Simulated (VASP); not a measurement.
# GaP: quasiparticle gap under strain, part 3 of 4

Wanted: the deformation potential of the gap of GaP, from G0W0. The cell is of the zinc-blende type, one of the forms listed for this formula. The start is a cell from a database of measured crystal structures.

VASP 6.6.1, plane waves and PAW; the level of theory is named at each step.

So far, quasiparticle gap on the mesh (eV): step 3 (G0W0) 2.18; step 6 (scale 0.94) 2.07.

### Step 9. G0W0, scale 0.97

This step: G0W0 on PBE; plane waves and PAW (Ga_d_GW, P_GW) (VASP 6.6.1).

File INCAR:

```
SYSTEM = GaP
PREC = Accurate
ENCUT = 430
ISMEAR = 0
SIGMA = 0.01
LREAL = .FALSE.
GGA = PE
NBANDS = 176
ALGO = EVGW0
NELMGW = 1
ENCUTGW = 150
NOMEGA = 48
PRECFOCK = Fast
NBANDSGW = 24
LWAVE = .FALSE.
LCHARG = .FALSE.
```

File POSCAR:

```
GaP
1.0
    0.0000000000      2.6977203400      2.6977203400
    2.6977203400      0.0000000000      2.6977203400
    2.6977203400      2.6977203400      0.0000000000
Ga P
1 1
Direct
    0.0000000000      0.0000000000      0.0000000000
    0.7500000000      0.7500000000      0.7500000000
```

File KPOINTS:

```
Automatic mesh
0
Gamma
6 6 6
0 0 0
```

Potentials, in the order of the species: Ga_d_GW and P_GW (PBE family, release 64).

Run with:

```
$ mpirun -np 8 vasp_std
```

The log of the run:

```text
[banner, memory and clock lines left out]
running    8 mpi-ranks, on    1 nodes
[...]
[... a notice as in an earlier step ...]

 [... a notice as in an earlier step ...]

 LDA part: xc-table for (Slater+PW92), standard interpolation
 found WAVECAR, reading the header
 POSCAR, INCAR and KPOINTS ok, starting setup
[...]
reading WAVECAR
 the WAVECAR file was read successfully
 initial charge from wavefunction
 available memory per node:     67.30 GB, setting MAXMEM to     68910

 The Fermi energy was updated, please check that it is located mid-gap
 values below the HOMO (VB) or above the LUMO (CB) will cause erroneous energies
 E-fermi :   5.4628

 calculate exact exchange contribution
 the WAVEDER file was read successfully
energies w=
    0.000    0.000    0.582    0.000    1.161    0.000    1.736    0.000
    2.304    0.000    2.864    0.000    3.415    0.000    3.956    0.000
    4.486    0.000    5.007    0.000    5.519    0.000    6.023    0.000
[...]
total number of BLAS operations       3765.15 Gflops
NQ=  12   -0.3333    0.3333    0.0000,
|.........|.........|.........|.........|.........|.........|.........|.........
 performed      19342000 updates of chi_q(r,r)
 total number of BLAS operations       4194.74 Gflops
NQ=  13    0.5000    0.5000    0.0000,
|.........|.........|.........|.........|.........|.........|.........|.........
 performed      20379000 updates of chi_q(r,r)
 total number of BLAS operations       4446.13 Gflops
NQ=  14    0.5000    0.3333    0.1667,
|.........|.........|.........|.........|.........|.........|.........|.........
 performed      22717000 updates of chi_q(r,r)
 total number of BLAS operations       4943.26 Gflops
NQ=  15   -0.3333    0.3333    0.1667,
|.........|.........|.........|.........|.........|.........|.........|.........
 performed      24920000 updates of chi_q(r,r)
 total number of BLAS operations       5440.85 Gflops
NQ=  16   -0.3333    0.5000    0.1667,
|.........|.........|.........|.........|.........|.........|.........|.........
 performed      26743000 updates of chi_q(r,r)
 total number of BLAS operations       5823.71 Gflops
 resolving degeneracies of screened two electron integrals

 calculate QP shifts <psi_nk| G(iteration)W_0 |psi_nk>: iteration 1
 entering main loop
```

Run time: 3.1 min. Hardware: 8 MPI ranks of Intel Xeon Platinum 8259CL at 2.50GHz (Skylake/Cascade Lake), shared host; peak memory 2.4 GiB; 25 min of CPU time.

OUTCAR, selected parts (step 9):

```text
 QP shifts <psi_nk| G(iteration)W_0 |psi_nk>: iteration 1
 for sc-GW calculations column KS-energies equals QP-energies in previous step
 and V_xc(KS)=  KS-energies - (<T + V_ion + V_H > + <T+V_H+V_ion>^1  + <V_x>^1)
 k-point   1 :       0.0000    0.0000    0.0000
  band No.  KS-energies  QP-energies   sigma(KS)   V_xc(KS)     V^pw_x(r,r')   Z            occupation Imag(sigma)
    ...
      6      -8.0558      -8.5861     -12.2359     -11.4156     -18.7965       0.6465       2.0000       1.0280
      7       4.6722       4.0711     -13.5044     -12.7177     -14.4819       0.7642       2.0000       0.0318
      8       4.6722       4.0711     -13.5044     -12.7177     -14.4819       0.7642       2.0000       0.0318
      9       4.6722       4.0711     -13.5044     -12.7177     -14.4819       0.7642       2.0000       0.0318
     10       6.7475       7.0749     -11.2224     -11.6473      -7.0571       0.7706       0.0000      -0.0701
     11       8.5423       8.7273     -10.3491     -10.5897      -6.0110       0.7689       0.0000      -0.0770
     12       8.5423       8.7273     -10.3491     -10.5897      -6.0110       0.7689       0.0000      -0.0770
     13       8.5423       8.7273     -10.3491     -10.5897      -6.0110       0.7689       0.0000      -0.0770
    ...

[... 2 parts as in an earlier step ...]

[... 1 further part left out ...]
[key lines of the parts left out:]
E-fermi :   5.4628
```

The gap is now 2.127 eV, -48 meV against the unstrained cell. Spin-orbit coupling is left out.

### Step 10. Ground state of a strained cell, scale 1.03

This step: PBE; plane waves and PAW (Ga_d_GW, P_GW) (VASP 6.6.1).

The volume is scaled by 1.03, at the same cutoff, mesh and band count, and the chain is run again.

File INCAR:

```
SYSTEM = GaP
PREC = Accurate
ENCUT = 430
EDIFF = 1E-08
NELM = 100
ISMEAR = 0
SIGMA = 0.01
LREAL = .FALSE.
ALGO = Normal
GGA = PE
NBANDS = 15
LORBIT = 11
LWAVE = .TRUE.
LCHARG = .FALSE.
KPAR = 8
```

File POSCAR:

```
GaP
1.0
    0.0000000000      2.7522344282      2.7522344282
    2.7522344282      0.0000000000      2.7522344282
    2.7522344282      2.7522344282      0.0000000000
Ga P
1 1
Direct
    0.0000000000      0.0000000000      0.0000000000
    0.7500000000      0.7500000000      0.7500000000
```

KPOINTS is that of step 9.

Run with:

```
$ mpirun -np 8 vasp_std
```

The log of the run:

```text
[... set-up lines as in an earlier step ...]
 entering main loop
       N       E                     dE             d eps       ncg     rms          rms(c)
DAV:   1     0.116170239184E+03    0.11617E+03   -0.95050E+03   512   0.134E+03
DAV:   2    -0.550009579822E+00   -0.11672E+03   -0.11356E+03   515   0.322E+02
DAV:   3    -0.904480448136E+01   -0.84948E+01   -0.84479E+01   662   0.107E+02
DAV:   4    -0.936542652117E+01   -0.32062E+00   -0.32051E+00   746   0.220E+01
[...]
DAV:  12    -0.909256760165E+01   -0.63828E-06   -0.14830E-06   616   0.975E-03    0.333E-04
DAV:  13    -0.909256757797E+01    0.23685E-07   -0.55895E-08   646   0.159E-03    0.105E-04
DAV:  14    -0.909256758064E+01   -0.26744E-08   -0.57242E-09   521   0.654E-04
   1 F= -.90925676E+01 E0= -.90925676E+01  d E =-.253801E-11
 writing wavefunctions
```

The job ended after 3.4 s (8 MPI ranks; peak memory 1.3 GiB; 22 s of CPU time).

Parts of OUTCAR (step 10):

```text
  Total        0.0115987      0.0115987      0.0115987      0.0000000      0.0000000      0.0000000
  in kB        0.4456905      0.4456905      0.4456905      0.0000000      0.0000000      0.0000000
  external PRESSURE =       0.4456905 kB  Pullay stress =       0.0000000 kB

 POSITION                                       TOTAL-FORCE (eV/Angst)
 -----------------------------------------------------------------------------------
      0.00000      0.00000      0.00000         0.000000      0.000000      0.000000
      4.12835      4.12835      4.12835        -0.000000     -0.000000     -0.000000
 -----------------------------------------------------------------------------------
    total drift:                               -0.000010     -0.000010     -0.000010

  FREE ENERGIE OF THE ION-ELECTRON SYSTEM (eV)
  ---------------------------------------------------
  free  energy   TOTEN  =        -9.0925675806 eV

  energy  without entropy=       -9.0925675806  energy(sigma->0) =       -9.09256758

[... 1 part as in an earlier step ...]

[... 2 further parts left out ...]
[key lines of the parts left out:]
E-fermi :   4.1184
```

The run ends at a pressure of 0.04 GPa.

### Step 11. Empty bands, scale 1.03

The empty bands are made again, for the run that follows.

File INCAR:

```
SYSTEM = GaP
PREC = Accurate
ENCUT = 430
ISMEAR = 0
SIGMA = 0.01
LREAL = .FALSE.
GGA = PE
NBANDS = 176
ALGO = Exact
NELM = 1
LWAVE = .TRUE.
LCHARG = .FALSE.
LOPTICS = .TRUE.
NEDOS = 1000
CSHIFT = 0.1
```

POSCAR is that of step 10.

KPOINTS is that of step 10.

Run with:

```
$ mpirun -np 8 vasp_std
```

The log of the run:

```text
[... set-up lines as in an earlier step ...]
 entering main loop
       N       E                     dE             d eps       ncg     rms          rms(c)
DIA:   1    -0.909256758316E+01   -0.90926E+01    0.00000E+00     0   0.000E+00
   1 F= -.90925676E+01 E0= -.90925676E+01  d E =-.805681E-17
 writing wavefunctions
 optical routines
 imaginary and real dielectric function
 recalculating local potential from charge density
 direction            1
 direction            2
 direction            3
```

Wall time 6.4 s (8 MPI ranks); peak memory 1.2 GiB; 47 s of CPU time.

From OUTCAR (step 11):

```text
  Total        0.0129419      0.0129419      0.0129419      0.0000000      0.0000000      0.0000000
  in kB        0.4973041      0.4973041      0.4973041      0.0000000      0.0000000      0.0000000
  external PRESSURE =       0.4973041 kB  Pullay stress =       0.0000000 kB

 POSITION                                       TOTAL-FORCE (eV/Angst)
 -----------------------------------------------------------------------------------
      0.00000      0.00000      0.00000         0.000000     -0.000000      0.000000
      4.12835      4.12835      4.12835        -0.000000      0.000000     -0.000000
 -----------------------------------------------------------------------------------
    total drift:                               -0.000010     -0.000010     -0.000010

  FREE ENERGIE OF THE ION-ELECTRON SYSTEM (eV)
  ---------------------------------------------------
  free  energy   TOTEN  =        -9.0925675832 eV

  energy  without entropy=       -9.0925675832  energy(sigma->0) =       -9.09256758

[... 2 parts as in an earlier step ...]

[... 1 further part left out ...]
[key lines of the parts left out:]
E-fermi :   4.1316
```

### Step 12. G0W0, scale 1.03

This step: G0W0 on PBE; plane waves and PAW (Ga_d_GW, P_GW) (VASP 6.6.1).

File INCAR:

```
SYSTEM = GaP
PREC = Accurate
ENCUT = 430
ISMEAR = 0
SIGMA = 0.01
LREAL = .FALSE.
GGA = PE
NBANDS = 176
ALGO = EVGW0
NELMGW = 1
ENCUTGW = 150
NOMEGA = 48
PRECFOCK = Fast
NBANDSGW = 24
LWAVE = .FALSE.
LCHARG = .FALSE.
```

POSCAR is that of step 11.

KPOINTS is that of step 11.

Run with:

```
$ mpirun -np 8 vasp_std
```

The log of the run:

```text
[banner, memory and clock lines left out]
running    8 mpi-ranks, on    1 nodes
[...]
[... a notice as in an earlier step ...]

 [... a notice as in an earlier step ...]

 LDA part: xc-table for (Slater+PW92), standard interpolation
 found WAVECAR, reading the header
 POSCAR, INCAR and KPOINTS ok, starting setup
[...]
reading WAVECAR
 the WAVECAR file was read successfully
 initial charge from wavefunction
 available memory per node:     66.82 GB, setting MAXMEM to     68423

 The Fermi energy was updated, please check that it is located mid-gap
 values below the HOMO (VB) or above the LUMO (CB) will cause erroneous energies
 E-fermi :   4.8657

 calculate exact exchange contribution
 the WAVEDER file was read successfully
energies w=
    0.000    0.000    0.580    0.000    1.158    0.000    1.732    0.000
    2.298    0.000    2.857    0.000    3.407    0.000    3.946    0.000
    4.476    0.000    4.996    0.000    5.507    0.000    6.009    0.000
[...]
total number of BLAS operations       4158.58 Gflops
NQ=  12   -0.3333    0.3333    0.0000,
|.........|.........|.........|.........|.........|.........|.........|.........
 performed      19342000 updates of chi_q(r,r)
 total number of BLAS operations       4588.17 Gflops
NQ=  13    0.5000    0.5000    0.0000,
|.........|.........|.........|.........|.........|.........|.........|.........
 performed      20379000 updates of chi_q(r,r)
 total number of BLAS operations       4887.92 Gflops
NQ=  14    0.5000    0.3333    0.1667,
|.........|.........|.........|.........|.........|.........|.........|.........
 performed      22717000 updates of chi_q(r,r)
 total number of BLAS operations       5480.76 Gflops
NQ=  15   -0.3333    0.3333    0.1667,
|.........|.........|.........|.........|.........|.........|.........|.........
 performed      24920000 updates of chi_q(r,r)
 total number of BLAS operations       6002.32 Gflops
NQ=  16   -0.3333    0.5000    0.1667,
|.........|.........|.........|.........|.........|.........|.........|.........
 performed      26743000 updates of chi_q(r,r)
 total number of BLAS operations       6433.91 Gflops
 resolving degeneracies of screened two electron integrals

 calculate QP shifts <psi_nk| G(iteration)W_0 |psi_nk>: iteration 1
 entering main loop
```

Run time: 3.1 min. Hardware: 8 MPI ranks; peak memory 2.5 GiB.

Parts of OUTCAR (step 12):

```text
 QP shifts <psi_nk| G(iteration)W_0 |psi_nk>: iteration 1
 for sc-GW calculations column KS-energies equals QP-energies in previous step
 and V_xc(KS)=  KS-energies - (<T + V_ion + V_H > + <T+V_H+V_ion>^1  + <V_x>^1)
 k-point   1 :       0.0000    0.0000    0.0000
  band No.  KS-energies  QP-energies   sigma(KS)   V_xc(KS)     V^pw_x(r,r')   Z            occupation Imag(sigma)
    ...
      6      -8.1991      -8.6692     -12.0628     -11.3195     -18.5794       0.6324       2.0000       0.9852
      7       4.0769       3.4989     -13.2717     -12.5087     -14.2313       0.7576       2.0000       0.0373
      8       4.0769       3.4989     -13.2717     -12.5087     -14.2313       0.7576       2.0000       0.0373
      9       4.0769       3.4989     -13.2717     -12.5087     -14.2313       0.7576       2.0000       0.0373
     10       5.6546       5.9609     -11.2083     -11.6073      -7.2720       0.7677       0.0000      -0.0660
     11       7.9630       8.1291     -10.1752     -10.3934      -5.8391       0.7614       0.0000      -0.0802
     12       7.9630       8.1291     -10.1752     -10.3934      -5.8391       0.7614       0.0000      -0.0802
     13       7.9630       8.1291     -10.1752     -10.3934      -5.8391       0.7614       0.0000      -0.0802
    ...

[... 2 parts as in an earlier step ...]

[... 1 further part left out ...]
[key lines of the parts left out:]
E-fermi :   4.8657
```

The gap is now 2.218 eV, +42 meV against the unstrained cell. Spin-orbit coupling is left out.

### Step 13. Ground state of a strained cell, scale 1.06

This step: PBE; plane waves and PAW (Ga_d_GW, P_GW) (VASP 6.6.1).

The volume is scaled by 1.06, at the same cutoff, mesh and band count, and the chain is run again.

File INCAR:

```
SYSTEM = GaP
PREC = Accurate
ENCUT = 430
EDIFF = 1E-08
NELM = 100
ISMEAR = 0
SIGMA = 0.01
LREAL = .FALSE.
ALGO = Normal
GGA = PE
NBANDS = 15
LORBIT = 11
LWAVE = .TRUE.
LCHARG = .FALSE.
KPAR = 8
```

File POSCAR:

```
GaP
1.0
    0.0000000000      2.7786998443      2.7786998443
    2.7786998443      0.0000000000      2.7786998443
    2.7786998443      2.7786998443      0.0000000000
Ga P
1 1
Direct
    0.0000000000      0.0000000000      0.0000000000
    0.7500000000      0.7500000000      0.7500000000
```

KPOINTS is that of step 12.

Run with:

```
$ mpirun -np 8 vasp_std
```

The log of the run:

```text
[... set-up lines as in an earlier step ...]
 entering main loop
       N       E                     dE             d eps       ncg     rms          rms(c)
DAV:   1     0.113643600184E+03    0.11364E+03   -0.95522E+03   520   0.131E+03
DAV:   2    -0.104196653622E+01   -0.11469E+03   -0.11129E+03   550   0.314E+02
DAV:   3    -0.904739932753E+01   -0.80054E+01   -0.79699E+01   655   0.104E+02
DAV:   4    -0.935076775090E+01   -0.30337E+00   -0.30322E+00   729   0.209E+01
[...]
DAV:  12    -0.908618169103E+01   -0.64649E-06   -0.16936E-06   623   0.931E-03    0.671E-04
DAV:  13    -0.908618165828E+01    0.32752E-07   -0.89794E-08   682   0.179E-03    0.122E-04
DAV:  14    -0.908618166262E+01   -0.43356E-08   -0.85913E-09   567   0.722E-04
   1 F= -.90861817E+01 E0= -.90861817E+01  d E =-.194342E-49
 writing wavefunctions
```

The job ended after 3.4 s (8 MPI ranks; peak memory 1.3 GiB; 23 s of CPU time).

From OUTCAR (step 13):

```text
  Total       -0.5468639     -0.5468639     -0.5468639     -0.0000000     -0.0000000     -0.0000000
  in kB      -20.4190229    -20.4190229    -20.4190229     -0.0000000     -0.0000000     -0.0000000
  external PRESSURE =     -20.4190229 kB  Pullay stress =       0.0000000 kB

 POSITION                                       TOTAL-FORCE (eV/Angst)
 -----------------------------------------------------------------------------------
      0.00000      0.00000      0.00000         0.000000      0.000000     -0.000000
      4.16805      4.16805      4.16805        -0.000000     -0.000000      0.000000
 -----------------------------------------------------------------------------------
    total drift:                               -0.000010     -0.000010     -0.000010

  FREE ENERGIE OF THE ION-ELECTRON SYSTEM (eV)
  ---------------------------------------------------
  free  energy   TOTEN  =        -9.0861816626 eV

  energy  without entropy=       -9.0861816626  energy(sigma->0) =       -9.08618166

[... 1 part as in an earlier step ...]

[... 2 further parts left out ...]
[key lines of the parts left out:]
E-fermi :   3.9082
```

The run ends at a pressure of -2.04 GPa.

### Step 14. Empty bands, scale 1.06

The empty bands are made again, for the run that follows.

File INCAR:

```
SYSTEM = GaP
PREC = Accurate
ENCUT = 430
ISMEAR = 0
SIGMA = 0.01
LREAL = .FALSE.
GGA = PE
NBANDS = 176
ALGO = Exact
NELM = 1
LWAVE = .TRUE.
LCHARG = .FALSE.
LOPTICS = .TRUE.
NEDOS = 1000
CSHIFT = 0.1
```

POSCAR is that of step 13.

KPOINTS is that of step 13.

Run with:

```
$ mpirun -np 8 vasp_std
```

The log of the run:

```text
[... set-up lines as in an earlier step ...]
 entering main loop
       N       E                     dE             d eps       ncg     rms          rms(c)
DIA:   1    -0.908618166743E+01   -0.90862E+01    0.00000E+00     0   0.000E+00
   1 F= -.90861817E+01 E0= -.90861817E+01  d E =-.790378-102
 writing wavefunctions
 optical routines
 imaginary and real dielectric function
 recalculating local potential from charge density
 direction            1
 direction            2
 direction            3
```

The job ended after 6.8 s (8 MPI ranks; peak memory 1.2 GiB).

Parts of OUTCAR (step 14):

```text
  Total       -0.5454321     -0.5454321     -0.5454321      0.0000000      0.0000000      0.0000000
  in kB      -20.3655614    -20.3655614    -20.3655614      0.0000000      0.0000000      0.0000000
  external PRESSURE =     -20.3655614 kB  Pullay stress =       0.0000000 kB

 POSITION                                       TOTAL-FORCE (eV/Angst)
 -----------------------------------------------------------------------------------
      0.00000      0.00000      0.00000        -0.000000     -0.000000     -0.000000
      4.16805      4.16805      4.16805         0.000000      0.000000      0.000000
 -----------------------------------------------------------------------------------
    total drift:                               -0.000010     -0.000010     -0.000010

  FREE ENERGIE OF THE ION-ELECTRON SYSTEM (eV)
  ---------------------------------------------------
  free  energy   TOTEN  =        -9.0861816674 eV

  energy  without entropy=       -9.0861816674  energy(sigma->0) =       -9.08618167

[... 2 parts as in an earlier step ...]

[... 1 further part left out ...]
[key lines of the parts left out:]
E-fermi :   3.9560
```

(Continued in part 4 of 4.)

[Lines on the potential files, build, host, timing and source positions are cut from VASP's logs without a mark.]

[Logs are printed without paths, hosts, clocks, repeated set-up lines and the standing remarks that a program may print on its own settings, such as how far it seeks lower states.]

[Hosts, paths, dates, database ids (printed as entryN), source tags and the programs' standing remarks are cut or masked in the printed files.]

[Pressures printed for these runs are not shown converged in the cutoff: they can be off by several GPa and have the wrong sign.]

[In band tables of VASP the shares of atoms and orbitals are scaled to a sum of 1 inside the atoms' spheres.]
